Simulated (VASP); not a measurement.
# Bi2Pd (I4/mmm) in VASP: further runs

The runs below take Bi2Pd through electric field gradients, with PBEsol.

All numbers are computed with VASP 6.6.1; they aren't measurements. Logs are shortened: lines on timing, memory, paths and dates and some standing lists are left out, and cuts for length are marked.

**1. The cell of the first run**

Symmetry: I4/mmm, No. 139, tetragonal system. Conventional cell: a = 3.293 Å, b = 3.293 Å, c = 12.718 Å, α = 90.00°, β = 90.00°, γ = 90.00°. Within 3.8 Å of Bi (site symmetry 4mm) lie 4 Pd at 2.91 Å and 9 Bi at 3.29 to 3.70 Å. Within 3.8 Å of Pd (site symmetry 4/mmm) lie 8 Bi at 2.91 Å and 4 Pd at 3.29 Å.

**2. Electric field gradients, PBEsol (22.99 Å³/atom)**

Input file INCAR:

```
SYSTEM = Bi2Pd
PREC = Accurate
ENCUT = 520
EDIFF = 1E-8
ISMEAR = -1
SIGMA = 0.08
LREAL = .FALSE.
LASPH = .TRUE.
NELM = 80
ALGO = Normal
ISIF = 2
LWAVE = .FALSE.
LCHARG = .FALSE.
GGA = PS
LEFG = .TRUE.
NBANDS = 27
```

Input file KPOINTS:

```
Automatic mesh
0
G
  15 15 15
  0 0 0
```

Input file POSCAR:

```
Bi2Pd
1.0
   -1.6466842488      1.6466842488      6.3589832247
    1.6466842488     -1.6466842488      6.3589832247
    1.6466842488      1.6466842488     -6.3589832247
Bi Pd
2 1
Direct
    0.3630000000      0.3630000000      0.0000000000
    0.6370000000      0.6370000000      0.0000000000
    0.0000000000      0.0000000000      0.0000000000
```

Potentials or basis: VASP PAW PBE potentials, release 64 (Bi_d, Pd).

Launch:

```console
> cat potpaw_PBE.64/Bi_d/POTCAR potpaw_PBE.64/Pd/POTCAR > POTCAR
> mpirun -np 1 vasp_std > vasp.out
```

OUTCAR:

```text
SYSTEM = Bi2Pd
   PREC = Accurate
   ENCUT = 520
   EDIFF = 1E-8
   ISMEAR = -1
   LREAL = .FALSE.
   LASPH = .TRUE.
   NELM = 80
   ISIF = 2
   GGA = PS

 ion  position               nearest neighbor table
   1  0.363  0.363  0.000-   3 2.91   3 2.91   3 2.91   3 2.91   2 3.48   2 3.70   2 3.70   2 3.70
                             2 3.70
   2  0.637  0.637  0.000-   3 2.91   3 2.91   3 2.91   3 2.91   1 3.48   1 3.70   1 3.70   1 3.70
                             1 3.70
   3  0.000  0.000  0.000-   1 2.91   2 2.91   2 2.91   2 2.91   2 2.91   1 2.91   1 2.91   1 2.91

  LATTYP: Found a body centered tetragonal cell.
 ALAT       =     3.2933684976
 C/A-ratio  =     3.8616894704

  Lattice vectors:

 A1 = (  -1.6466842488,   1.6466842488,   6.3589832247)
 A2 = (   1.6466842488,  -1.6466842488,   6.3589832247)
 A3 = (   1.6466842488,   1.6466842488,  -6.3589832247)

Analysis of symmetry for initial positions (statically):
=====================================================================
 Subroutine PRICEL returns:
 Original cell was already a primitive cell.

 Routine SETGRP: Setting up the symmetry group for a
 body centered tetragonal supercell.

 Subroutine GETGRP returns: Found 16 space group operations
 (whereof 16 operations were pure point group operations)
 out of a pool of 16 trial point group operations.

The static configuration has the point symmetry D_4h.

Analysis of symmetry for dynamics (positions and initial velocities):
=====================================================================
 Subroutine PRICEL returns:
 Original cell was already a primitive cell.

 Routine SETGRP: Setting up the symmetry group for a
 body centered tetragonal supercell.

 Subroutine GETGRP returns: Found 16 space group operations
 (whereof 16 operations were pure point group operations)
 out of a pool of 16 trial point group operations.

The dynamic configuration has the point symmetry D_4h.

 Subroutine INISYM returns: Found 16 space group operations
 (whereof 16 operations are pure point group operations),
 and found     1 'primitive' translations

----------------------------------------------------------------------------------------

                                     Primitive cell

  volume of cell :      68.9713

  direct lattice vectors                    reciprocal lattice vectors
    -1.646684249  1.646684249  6.358983225     0.000000000  0.303640483  0.078628923
     1.646684249 -1.646684249  6.358983225     0.303640483  0.000000000  0.078628923
     1.646684249  1.646684249 -6.358983225     0.303640483  0.303640483  0.000000000

  length of vectors
     6.771986834  6.771986834  6.771986834     0.313655942  0.313655942  0.429412489

  position of ions in fractional coordinates (direct lattice)
     0.363000000  0.363000000  0.000000000
     0.637000000  0.637000000  0.000000000
     0.000000000  0.000000000  0.000000000

  ion indices of the primitive-cell ions
   primitive index   ion index
                 1           1
                 2           2
                 3           3

----------------------------------------------------------------------------------------

 KPOINTS: Automatic mesh

Automatic generation of k-mesh.
 Grid dimensions read from file:
 generate k-points for:   15   15   15

 Generating k-lattice:

  Cartesian coordinates                     Fractional coordinates (reciprocal lattice)
     0.000000000  0.020242699  0.005241928     0.066666667 -0.000000000  0.000000000
     0.020242699  0.000000000  0.005241928    -0.000000000  0.066666667  0.000000000
     0.020242699  0.020242699  0.000000000     0.000000000  0.000000000  0.066666667

  Length of vectors
     0.020910396  0.020910396  0.028627499

  Shift w.r.t. Gamma in fractional coordinates (k-lattice)
     0.000000000  0.000000000  0.000000000

 Subroutine IBZKPT returns following result:
 ===========================================

 Found    288 irreducible k-points:

 Following reciprocal coordinates:
            Coordinates               Weight
  0.000000  0.000000  0.000000      1.000000
  0.066667  0.000000  0.000000      8.000000
  0.133333  0.000000  0.000000      8.000000
  0.200000 -0.000000  0.000000      8.000000
  0.266667  0.000000  0.000000      8.000000
  0.333333 -0.000000  0.000000      8.000000
[... 16 lines left out ...]
  0.133333  0.133333  0.000000      8.000000
  0.200000  0.133333  0.000000     16.000000
 [... further k-points ...]
   k-points           NKPTS =    288   k-points in BZ     NKDIM =    288   number of bands    NBANDS=     27
   number of dos      NEDOS =    301   number of ions     NIONS =      3
   total plane-waves  NPLWV = 125000
   dimension x,y,z NGX =    50 NGY =   50 NGZ =   50
   dimension x,y,z NGXF=   100 NGYF=  100 NGZF=  100
   ions per type =               2   1
   NGX,Y,Z   is equivalent  to a cutoff of  12.27, 12.27, 12.27 a.u.
   NGXF,Y,Z  is equivalent  to a cutoff of  24.55, 24.55, 24.55 a.u.
 SYSTEM =  Bi2Pd
   PREC   = accura    normal or accurate (medium, high low for compatibility)
   ISTART =      0    job   : 0-new  1-cont  2-samecut
   ICHARG =      2    charge: 1-file 2-atom 10-const
   ISPIN  =      1    spin polarized calculation?
   LNONCOLLINEAR =      F non collinear calculations
   LSORBIT =      F    spin-orbit coupling
   LASPH  =      T    aspherical Exc in radial PAW
   ENCUT  =  520.0 eV  38.22 Ry    6.18 a.u.  12.59 12.59 12.59*2*pi/ulx,y,z
   NELM   =     80;   NELMIN=  2; NELMDL= -5     # of ELM steps
   EDIFF  = 0.1E-07   stopping-criterion for ELM
   LREAL  =      F    real-space projection
   EDIFFG = 0.1E-06   stopping-criterion for IOM
   NSW    =      0    number of steps for IOM
   IBRION =     -1    ionic relax: 0-MD 1-quasi-New 2-CG
   NFREE  =      0    steps in history (QN), initial steepest desc. (CG)
   ISIF   =      2    stress and relaxation
   ISYM   =      2    0-nonsym 1-usesym 2-fastsym
   POTIM  = 0.5000    time-step for ionic-motion
   TEBEG  =    0.0;   TEEND  =   0.0 temperature during run
   PSTRESS=    0.0 pullay stress
   NELECT =      40.0000    total number of electrons
   NUPDOWN=      -1.0000    fix difference up-down
   EMIN   =  10.00;   EMAX   =-10.00  energy-range for DOS
   EFERMI =   0.00;   METHOD = LEGACY
   ISMEAR =    -1;   SIGMA  =   0.08  broadening in eV -4-tet -1-fermi 0-gaus
   EFERMI_NEDOS =   21; number of points for ismear=-14 and -15
   IALGO  =     38    algorithm
   IMIX   =      4    mixing-type and parameters
     AMIX     =   0.40;   BMIX     =  1.00
     AMIX_MAG =   1.60;   BMIX_MAG =  1.00
  volume/ion in A,a.u.               =      22.99       155.15
  Fermi-wavevector in a.u.,A,eV,Ry     =   1.365229  2.579908 25.359208  1.863849
  Thomas-Fermi vector in A             =   2.491475
   LORBIT       =      0    0 simple, 1 ext, 2 COOP (PROOUT), +10 PAW based schemes
   GGA     = PS    functional components
   LHFCALC =     F    Hartree Fock is set to
   AEXX    =    0.0000 exact exchange contribution
   IVDW    =     0    specifies the selected vdW correction
   LEPSILON=     F    determine dielectric tensor
   LRPA    =     F    only Hartree local field effects (RPA)
 non-spin polarized calculation
  energy-cutoff  :      520.00
  volume of cell :       68.97
 maximum number of plane-waves:      1883
   NGX = 25   NGY = 25   NGZ = 25

 number of electron      39.9999997 magnetization

 Free energy of the ion-electron system (eV)
  ---------------------------------------------------
  ext. energy  EPLUGINS =         0.00000000
  ---------------------------------------------------
  free energy    TOTEN  =       -15.23471834 eV

  energy without entropy =      -15.20978986  energy(sigma->0) =      -15.22225410

 E-fermi :   9.8972     XC(G=0): -11.5568

 val. band max:        9.8914267137   @ k =  -0.3333  -0.4000   0.2000
 cond. band min:       9.8997425676   @ k =   0.0667   0.0667   0.0667
 fundamental gap:      0.0083158539
 Fermi energy:         9.8972399760

 k-point     1 :       0.0000    0.0000    0.0000
  band No.  band energies     occupation
      1     -13.4146      2.00000
      2     -13.4032      2.00000
      3     -13.3108      2.00000
      4     -13.2444      2.00000
      5     -13.1720      2.00000
      6     -13.1720      2.00000
[... 19 lines left out ...]
     26      16.8523      0.00000
     27      18.7436      0.00000

 k-point     2 :       0.0667    0.0000    0.0000
  band No.  band energies     occupation
      1     -13.4066      2.00000
      2     -13.3953      2.00000
      3     -13.3075      2.00000
      4     -13.2405      2.00000
      5     -13.1752      2.00000
      6     -13.1715      2.00000
[... 19 lines left out ...]
     26      17.4618      0.00000
     27      18.7683      0.00000

 k-point     3 :       0.1333    0.0000    0.0000
  band No.  band energies     occupation
      1     -13.3858      2.00000
      2     -13.3760      2.00000
      3     -13.2954      2.00000
      4     -13.2284      2.00000
      5     -13.1843      2.00000
      6     -13.1705      2.00000
[... 19 lines left out ...]
     26      18.5611      0.00000
     27      18.9541      0.00000

 k-point     4 :       0.2000   -0.0000    0.0000
  band No.  band energies     occupation
      1     -13.3624      2.00000
      2     -13.3543      2.00000
      3     -13.2695      2.00000
      4     -13.2147      2.00000
      5     -13.1897      2.00000
      6     -13.1785      2.00000
[... 19 lines left out ...]
     26      17.6922      0.00000
     27      18.6725      0.00000
[... 516 lines left out ...]
      4     -13.2372      2.00000
      5     -13.1760      2.00000
      6     -13.1720      2.00000
[... 19 lines left out ...]
     26      17.7051      0.00000
     27      18.8776      0.00000

 k-point    23 :       0.1333    0.1333    0.0000
  band No.  band energies     occupation
      1     -13.3520      2.00000
      2     -13.3401      2.00000
      3     -13.2888      2.00000
      4     -13.2176      2.00000
      5     -13.1925      2.00000
      6     -13.1825      2.00000
[... 19 lines left out ...]
     26      18.8752      0.00000
     27      18.8870      0.00000

 k-point    24 :       0.2000    0.1333    0.0000
  band No.  band energies     occupation
      1     -13.3230      2.00000
      2     -13.3120      2.00000
      3     -13.2688      2.00000
      4     -13.2148      2.00000
      5     -13.1983      2.00000
      6     -13.1838      2.00000
[... 19 lines left out ...]
     26      18.9789      0.00000
     27      19.2359      0.00000

 [... further k-points ...]

------------------------ aborting loop because EDIFF is reached ----------------------------------------

  FORCE on cell =-STRESS in cart. coord.  units (eV):
  Direction    XX          YY          ZZ          XY          YZ          ZX
  --------------------------------------------------------------------------------------
  -------------------------------------------------------------------------------------
  Total        2.2111199      2.2111199      1.8073294      0.0000000      0.0000000     -0.0000000
  in kB       51.3634927     51.3634927     41.9835898      0.0000000      0.0000000     -0.0000000
  external PRESSURE =      48.2368584 kB  Pullay stress =       0.0000000 kB

 VOLUME and BASIS-vectors are now :
 -----------------------------------------------------------------------------
  energy-cutoff  :      520.00
  volume of cell :       68.97
      direct lattice vectors                 reciprocal lattice vectors
    -1.646684249  1.646684249  6.358983225     0.000000000  0.303640483  0.078628923
     1.646684249 -1.646684249  6.358983225     0.303640483  0.000000000  0.078628923
     1.646684249  1.646684249 -6.358983225     0.303640483  0.303640483  0.000000000

 POSITION                                       TOTAL-FORCE (eV/Angst)
 -----------------------------------------------------------------------------------
      0.00000      0.00000      4.61662         0.000000      0.000000     -0.282098
      0.00000      0.00000      8.10134        -0.000000     -0.000000      0.282098
      0.00000      0.00000      0.00000         0.000000      0.000000      0.000000
 -----------------------------------------------------------------------------------
    total drift:                                0.000000      0.000000     -0.000000

  FREE ENERGIE OF THE ION-ELECTRON SYSTEM (eV)
  ---------------------------------------------------
  free  energy   TOTEN  =       -15.2347183371 eV

  energy  without entropy=      -15.2097898633  energy(sigma->0) =      -15.22225410

 Electric field gradients (V/A^2)
---------------------------------------------------------------------
 ion       V_xx      V_yy      V_zz      V_xy      V_xz      V_yz
---------------------------------------------------------------------
   1     -10.214   -10.214    20.429     0.000     0.001     0.001
   2     -10.214   -10.214    20.429     0.000     0.001     0.001
   3       8.835     8.835   -17.670    -0.001    -0.001    -0.001
---------------------------------------------------------------------

 Electric field gradients after diagonalization (V/A^2)
 (convention: |V_zz| > |V_xx| > |V_yy|)
----------------------------------------------------------------------
 ion       V_xx      V_yy      V_zz     asymmetry (V_yy - V_xx)/ V_zz
----------------------------------------------------------------------
   1     -10.215   -10.214    20.429       0.000
   2     -10.215   -10.214    20.429       0.000
   3       8.836     8.834   -17.670       0.000
----------------------------------------------------------------------

           NMR quadrupolar parameters

 Cq : quadrupolar parameter    Cq=e*Q*V_zz/h
 eta: asymmetry parameters     (V_yy - V_xx)/ V_zz
 Q  : nuclear electric quadrupole moment in mb (millibarn)
----------------------------------------------------------------------
 ion       Cq(MHz)       eta       Q (mb)
----------------------------------------------------------------------
   1       0.049       0.000       1.000
   2       0.049       0.000       1.000
   3      -0.043       0.000       1.000
----------------------------------------------------------------------
```

Wall time 51 min (1 thread of Intel Xeon 8259CL, shared host); peak memory 0.7 GiB.

What came out:

| Quantity | Value |
| --- | --- |
| Free energy | -15.2347 eV |
| Pressure | 4.8 GPa |
| Largest force | 0.282 eV/Å |
| Band gap on the k mesh | zero (bands 20 and 21 overlap by 3.29 eV) |
| Largest electric field gradient by atom | Bi +20.4; Pd -17.7 V/Å² |

Forces in eV/Å, atoms in the order of the input:
```
Bi   0.000  0.000 -0.282
Bi   0.000  0.000  0.282
Pd   0.000  0.000  0.000
```

Stress tensor (GPa, compression positive):
```
5.14 0.00 0.00
0.00 5.14 0.00
0.00 0.00 4.20
```

Levels at points of the mesh, in eV from the Fermi level:
```csv
k point,band 16,band 17,band 18,band 19,band 20,band 21,band 22,band 23,band 24,band 25
"(0.00, 0.00, 0.00)",-3.44,-3.05,-2.77,1.82,2.59,2.59,3.35,3.35,5.08,6.15
```

Electric field gradients, principal values (V/Å²):
| atom | least | middle | greatest (by size) |
| --- | --- | --- | --- |
| 1 Bi | -10.214 | -10.215 | 20.429 |
| 2 Bi | -10.214 | -10.215 | 20.429 |
| 3 Pd | 8.834 | 8.836 | -17.670 |

Caveat: the cell stands under pressure; without QUAD_EFG the Cq values of the log hold for a quadrupole moment of 1 mb, not for the nuclei; the PAW data sets were made with another functional, which shifts forces and pressure a little; spin-orbit coupling is left out, which moves the levels of the heavy elements.

[end of part 1 of 2]
